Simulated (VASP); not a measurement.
# GaN (P1) in VASP: a series of runs

The runs below take GaN through single point, with PBE.

Program: VASP 6.6.1. These are calculated values, not measurements. Logs are shortened: lines on timing, memory, paths and dates and some standing lists are left out, and cuts for length are marked.

## Step 1: The cell of the first run

The typed cell holds 12 atoms: a = 3.018 Å, b = 3.018 Å, c = 14.798 Å, α = 88.83°, β = 87.66°, γ = 60.00°.

## Step 2: Single point, PBE (the part above a cut slid along it)

File INCAR:

```
SYSTEM = GaN
ALGO     = Normal         ! electronic algorithm
EDIFF    = 1E-6           ! SCF threshold, eV
ENCUT    = 600            ! plane-wave cutoff, eV
GGA      = PE             ! functional
GGA_COMPAT= .FALSE.      
ISIF     = 2              ! what is computed and relaxed
ISMEAR   = 0              ! smearing method
LASPH    = .TRUE.         ! aspherical terms in the spheres
LCHARG   = .TRUE.         ! write CHGCAR
LELF     = .TRUE.         ! ELF
LREAL    = .FALSE.        ! projectors in reciprocal space
LUSENCCL = .FALSE.      
LVHAR    = .TRUE.       
LWAVE    = .FALSE.        ! write WAVECAR
NBANDS   = 66             ! bands
NELM     = 120            ! most SCF steps
PREC     = Accurate       ! precision mode
SIGMA    = 0.05           ! smearing width, eV
```

File KPOINTS:

```
k-points
0
G
  13 13 3
  0 0 0
```

File POSCAR:

```
GaN
1.0
    2.1341311777     -2.1341311777      0.0000000000
    2.1341311777      0.0000000000     -2.1341311777
    8.9633509461      8.1096984751      8.5365247106
Ga N
6 6
Direct
    0.9250000000      0.0000000000      0.3750000000
    0.2916666667      0.3333333333      0.2083333333
    0.5583333333      0.6666666667      0.5416666667
    0.8250000000      1.0000000000      0.8750000000
    0.1916666667      0.3333333333      0.7083333333
    0.6583333333      0.6666666667      0.0416666667
    0.6083333333      0.6666666667      0.2916666667
   -0.0250000000      0.0000000000      0.1250000000
    0.2416666667      0.3333333333      0.4583333333
    0.5083333333      0.6666666667      0.7916666667
    0.8750000000      1.0000000000      0.6250000000
    0.1416666667      0.3333333333      0.9583333333
```

Potentials or basis: VASP PAW PBE potentials, release 64 (Ga_d, N).

Run with:

```sh
cat potpaw_PBE.64/Ga_d/POTCAR potpaw_PBE.64/N/POTCAR > POTCAR
mpirun -np 1 vasp_std > vasp.out
```

OUTCAR:

```text
SYSTEM = GaN
   EDIFF = 1E-6
   ENCUT = 600
   GGA = PE
   ISIF = 2
   ISMEAR = 0
   LASPH = .TRUE.
   LREAL = .FALSE.
   NELM = 120
   PREC = Accurate

 ion  position               nearest neighbor table
   1  0.925  0.000  0.375-   9 2.13   7 2.13   7 2.13   9 2.13   9 2.13   7 2.13
   2  0.292  0.333  0.208-   8 2.13   8 2.13   8 2.13   7 2.13   7 2.13   7 2.13
   3  0.558  0.667  0.542-  11 2.13  11 2.13  11 2.13   9 2.13   9 2.13   9 2.13
   4  0.825  0.000  0.875-  10 2.13  12 2.13  12 2.13  10 2.13  12 2.13  10 2.13   6 2.77
   5  0.192  0.333  0.708-  11 2.13  11 2.13  11 2.13  10 2.13  10 2.13  10 2.13
   6  0.658  0.667  0.042-  12 1.76   8 2.13   8 2.13   8 2.13  12 2.22   4 2.77
   7  0.608  0.667  0.292-   1 2.13   1 2.13   1 2.13   2 2.13   2 2.13   2 2.13
   8  0.975  0.000  0.125-   6 2.13   2 2.13   6 2.13   2 2.13   2 2.13   6 2.13
   9  0.242  0.333  0.458-   1 2.13   1 2.13   1 2.13   3 2.13   3 2.13   3 2.13
  10  0.508  0.667  0.792-   4 2.13   4 2.13   4 2.13   5 2.13   5 2.13   5 2.13
  11  0.875  0.000  0.625-   3 2.13   5 2.13   5 2.13   3 2.13   5 2.13   3 2.13
  12  0.142  0.333  0.958-   6 1.76   4 2.13   4 2.13   4 2.13   6 2.22

  LATTYP: Found a base centered monoclinic cell.
 ALAT       =     3.0181172554
 B/A-ratio  =     1.7320508076
 C/A-ratio  =     4.9030602687
 COS(beta)  =    -0.0407908508

  Lattice vectors:

 A1 = (   0.0000000000,   2.1341311777,  -2.1341311777)
 A2 = (  -2.1341311777,   0.0000000000,   2.1341311777)
 A3 = (   8.9633509461,   8.1096984751,   8.5365247106)

Analysis of symmetry for initial positions (statically):
=====================================================================
 Subroutine PRICEL returns:
 Original cell was already a primitive cell.

 Routine SETGRP: Setting up the symmetry group for a
 base centered monoclinic supercell.

 Subroutine GETGRP returns: Found  1 space group operations
 (whereof  1 operations were pure point group operations)
 out of a pool of  4 trial point group operations.

The static configuration has the point symmetry C_1 .

Analysis of symmetry for dynamics (positions and initial velocities):
=====================================================================
 Subroutine PRICEL returns:
 Original cell was already a primitive cell.

 Routine SETGRP: Setting up the symmetry group for a
 base centered monoclinic supercell.

 Subroutine GETGRP returns: Found  1 space group operations
 (whereof  1 operations were pure point group operations)
 out of a pool of  4 trial point group operations.

The dynamic configuration has the point symmetry C_1 .

 Subroutine INISYM returns: Found  1 space group operations
 (whereof  1 operations are pure point group operations),
 and found     1 'primitive' translations

----------------------------------------------------------------------------------------

                                     Primitive cell

  volume of cell :     116.6392

  direct lattice vectors                    reciprocal lattice vectors
     2.134131178 -2.134131178  0.000000000     0.148382007 -0.320192751  0.148382007
     2.134131178  0.000000000 -2.134131178     0.156191586  0.156191586 -0.312383172
     8.963350946  8.109698475  8.536524711     0.039047896  0.039047896  0.039047896

  length of vectors
     3.018117255  3.018117255 14.798010801     0.382828732  0.382589688  0.067632941

  position of ions in fractional coordinates (direct lattice)
     0.925000000  0.000000000  0.375000000
     0.291666667  0.333333333  0.208333333
     0.558333333  0.666666667  0.541666667
     0.825000000  0.000000000  0.875000000
     0.191666667  0.333333333  0.708333333
     0.658333333  0.666666667  0.041666667
     0.608333333  0.666666667  0.291666667
     0.975000000  0.000000000  0.125000000
     0.241666667  0.333333333  0.458333333
     0.508333333  0.666666667  0.791666667
     0.875000000  0.000000000  0.625000000
     0.141666667  0.333333333  0.958333333

  ion indices of the primitive-cell ions
   primitive index   ion index
                 1           1
                 2           2
                 3           3
                 4           4
                 5           5
                 6           6
                 7           7
                 8           8
                 9           9
                10          10
                11          11
                12          12

----------------------------------------------------------------------------------------

 KPOINTS: k-points

Automatic generation of k-mesh.
 Grid dimensions read from file:
 generate k-points for:   13   13    3

 Generating k-lattice:

  Cartesian coordinates                     Fractional coordinates (reciprocal lattice)
     0.011414001 -0.024630212  0.011414001     0.076923077  0.000000000  0.000000000
     0.012014737  0.012014737 -0.024029475     0.000000000  0.076923077 -0.000000000
     0.013015965  0.013015965  0.013015965     0.000000000  0.000000000  0.333333333

  Length of vectors
     0.029448364  0.029429976  0.022544314

  Shift w.r.t. Gamma in fractional coordinates (k-lattice)
     0.000000000  0.000000000  0.000000000

 Subroutine IBZKPT returns following result:
 ===========================================

 Found    254 irreducible k-points:

 Following reciprocal coordinates:
            Coordinates               Weight
  0.000000  0.000000  0.000000      1.000000
  0.076923  0.000000  0.000000      2.000000
 -0.076923 -0.076923  0.000000      2.000000
  0.153846  0.000000  0.000000      2.000000
 -0.153846 -0.153846  0.000000      2.000000
  0.230769  0.000000  0.000000      2.000000
[... 16 lines left out ...]
 -0.461538 -0.384615  0.000000      2.000000
 -0.461538  0.076923  0.000000      2.000000
 [... further k-points ...]
   k-points           NKPTS =    254   k-points in BZ     NKDIM =    254   number of bands    NBANDS=     66
   number of dos      NEDOS =    301   number of ions     NIONS =     12
   total plane-waves  NPLWV =  69120
   dimension x,y,z NGX =    24 NGY =   24 NGZ =  120
   dimension x,y,z NGXF=    48 NGYF=   48 NGZF=  240
   ions per type =               6   6
   NGX,Y,Z   is equivalent  to a cutoff of  13.22, 13.22, 13.48 a.u.
   NGXF,Y,Z  is equivalent  to a cutoff of  26.44, 26.44, 26.96 a.u.
 SYSTEM =  GaN
   PREC   = accura    normal or accurate (medium, high low for compatibility)
   ISTART =      0    job   : 0-new  1-cont  2-samecut
   ICHARG =      2    charge: 1-file 2-atom 10-const
   ISPIN  =      1    spin polarized calculation?
   LNONCOLLINEAR =      F non collinear calculations
   LSORBIT =      F    spin-orbit coupling
   LASPH  =      T    aspherical Exc in radial PAW
   ENCUT  =  600.0 eV  44.10 Ry    6.64 a.u.   6.03  6.03 29.56*2*pi/ulx,y,z
   NELM   =    120;   NELMIN=  2; NELMDL= -5     # of ELM steps
   EDIFF  = 0.1E-05   stopping-criterion for ELM
   LREAL  =      F    real-space projection
   EDIFFG = 0.1E-04   stopping-criterion for IOM
   NSW    =      0    number of steps for IOM
   IBRION =     -1    ionic relax: 0-MD 1-quasi-New 2-CG
   NFREE  =      0    steps in history (QN), initial steepest desc. (CG)
   ISIF   =      2    stress and relaxation
   ISYM   =      2    0-nonsym 1-usesym 2-fastsym
   POTIM  = 0.5000    time-step for ionic-motion
   TEBEG  =    0.0;   TEEND  =   0.0 temperature during run
   PSTRESS=    0.0 pullay stress
   NELECT =     108.0000    total number of electrons
   NUPDOWN=      -1.0000    fix difference up-down
   EMIN   =  10.00;   EMAX   =-10.00  energy-range for DOS
   EFERMI =   0.00;   METHOD = LEGACY
   ISMEAR =     0;   SIGMA  =   0.05  broadening in eV -4-tet -1-fermi 0-gaus
   EFERMI_NEDOS =   21; number of points for ismear=-14 and -15
   IALGO  =     38    algorithm
   IMIX   =      4    mixing-type and parameters
     AMIX     =   0.40;   BMIX     =  1.00
     AMIX_MAG =   1.60;   BMIX_MAG =  1.00
  volume/ion in A,a.u.               =       9.72        65.59
  Fermi-wavevector in a.u.,A,eV,Ry     =   1.595639  3.015320 34.641288  2.546063
  Thomas-Fermi vector in A             =   2.693526
   LORBIT       =      0    0 simple, 1 ext, 2 COOP (PROOUT), +10 PAW based schemes
   GGA     = PE    functional components
   LHFCALC =     F    Hartree Fock is set to
   AEXX    =    0.0000 exact exchange contribution
   IVDW    =     0    specifies the selected vdW correction
   LEPSILON=     F    determine dielectric tensor
   LRPA    =     F    only Hartree local field effects (RPA)
 non-spin polarized calculation
 Gauss-broadening in eV      SIGMA  =   0.05
  energy-cutoff  :      600.00
  volume of cell :      116.64
 maximum number of plane-waves:      3940
   NGX = 13   NGY = 13   NGZ = 59

 number of electron     107.9999977 magnetization

 Free energy of the ion-electron system (eV)
  ---------------------------------------------------
  ext. energy  EPLUGINS =         0.00000000
  ---------------------------------------------------
  free energy    TOTEN  =       -66.71405323 eV

  energy without entropy =      -66.71405323  energy(sigma->0) =      -66.71405323

 E-fermi :   7.9233     XC(G=0): -12.9017

 val. band max:        7.6422336847   @ k =   0.0000   0.0000   0.0000
 cond. band min:       8.1880526857   @ k =   0.0000   0.4615   0.0000
 fundamental gap:      0.5458190011
 Fermi energy:         7.9232710029

 k-point     1 :       0.0000    0.0000    0.0000
  band No.  band energies     occupation
      1      -9.5654      2.00000
      2      -9.0836      2.00000
      3      -8.9775      2.00000
      4      -7.8105      2.00000
      5      -7.6348      2.00000
      6      -6.8215      2.00000
[... 58 lines left out ...]
     65      16.6909      0.00000
     66      17.3750      0.00000

 k-point     2 :       0.0769    0.0000    0.0000
  band No.  band energies     occupation
      1      -9.4683      2.00000
      2      -9.0049      2.00000
      3      -8.8866      2.00000
      4      -7.8198      2.00000
      5      -7.6300      2.00000
      6      -7.0300      2.00000
[... 1576 lines left out ...]
     65      15.9048      0.00000
     66      16.2473      0.00000

 [... further k-points ...]

------------------------ aborting loop because EDIFF is reached ----------------------------------------

  FORCE on cell =-STRESS in cart. coord.  units (eV):
  Direction    XX          YY          ZZ          XY          YZ          ZX
  --------------------------------------------------------------------------------------
  -------------------------------------------------------------------------------------
  Total        0.5613236      6.3300444      1.8051119      0.8368171      2.5263247     -1.4069783
  in kB        7.7104427     86.9506358     24.7953433     11.4946716     34.7020537    -19.3265092
  external PRESSURE =      39.8188073 kB  Pullay stress =       0.0000000 kB

 VOLUME and BASIS-vectors are now :
 -----------------------------------------------------------------------------
  energy-cutoff  :      600.00
  volume of cell :      116.64
      direct lattice vectors                 reciprocal lattice vectors
     2.134131178 -2.134131178  0.000000000     0.148382007 -0.320192751  0.148382007
     2.134131178  0.000000000 -2.134131178     0.156191586  0.156191586 -0.312383172
     8.963350946  8.109698475  8.536524711     0.039047896  0.039047896  0.039047896

 POSITION                                       TOTAL-FORCE (eV/Angst)
 -----------------------------------------------------------------------------------
      5.33533      1.06707      3.20120         0.036479      0.026472      0.039870
      3.20120      1.06707      1.06707         0.043783      0.146654      0.010505
      7.46946      3.20120      3.20120         0.030151      0.027844      0.028389
      9.60359      5.33533      7.46946         0.365242     -0.239138     -0.099722
      7.46946      5.33533      5.33533         0.009466      0.039165      0.019308
      3.20120     -1.06707     -1.06707         0.970778      3.608432      0.114754
      5.33533      1.06707      1.06707        -0.078821      0.031188     -0.042644
      3.20120     -1.06707      1.06707        -0.231065     -0.122849      0.436651
      5.33533      3.20120      3.20120        -0.030066     -0.037901     -0.023633
      9.60359      5.33533      5.33533         0.109748     -0.120317     -0.027950
      7.46946      3.20120      5.33533        -0.032434     -0.012794     -0.035266
      9.60359      7.46946      7.46946        -1.193260     -3.346755     -0.420261
 -----------------------------------------------------------------------------------
    total drift:                               -0.000163      0.000046      0.000109

  FREE ENERGIE OF THE ION-ELECTRON SYSTEM (eV)
  ---------------------------------------------------
  free  energy   TOTEN  =       -66.7140532308 eV

  energy  without entropy=      -66.7140532308  energy(sigma->0) =      -66.71405323
```

It took 30 min on 1 × NVIDIA H100 80GB with 1 thread of AMD EPYC 7R13 (Zen 3), shared host; peak memory 2.5 GiB.

Results:

- Free energy: -66.7141 eV
- Pressure: 4.0 GPa
- Largest force: 3.738 eV/Å
- Band gap on the k mesh: 0.55 eV (least direct gap 0.76 eV)

Forces on the atoms (eV/Å):
```
Ga   0.036  0.026  0.040
Ga   0.044  0.147  0.011
Ga   0.030  0.028  0.028
Ga   0.365 -0.239 -0.100
Ga   0.009  0.039  0.019
Ga   0.971  3.608  0.115
N   -0.079  0.031 -0.043
N   -0.231 -0.123  0.437
N   -0.030 -0.038 -0.024
N    0.110 -0.120 -0.028
N   -0.032 -0.013 -0.035
N   -1.193 -3.347 -0.420
```

Caveat: the cell differs from its parent crystal (the part above a cut slid along it); the stress differs along the axes, from 1 to 9 GPa; semilocal functionals underestimate gaps, and a narrow one can read as zero; forces of over 1 eV/Å act on the atoms, so gaps and moduli don't describe the material at rest.

[end of part 1 of 2]
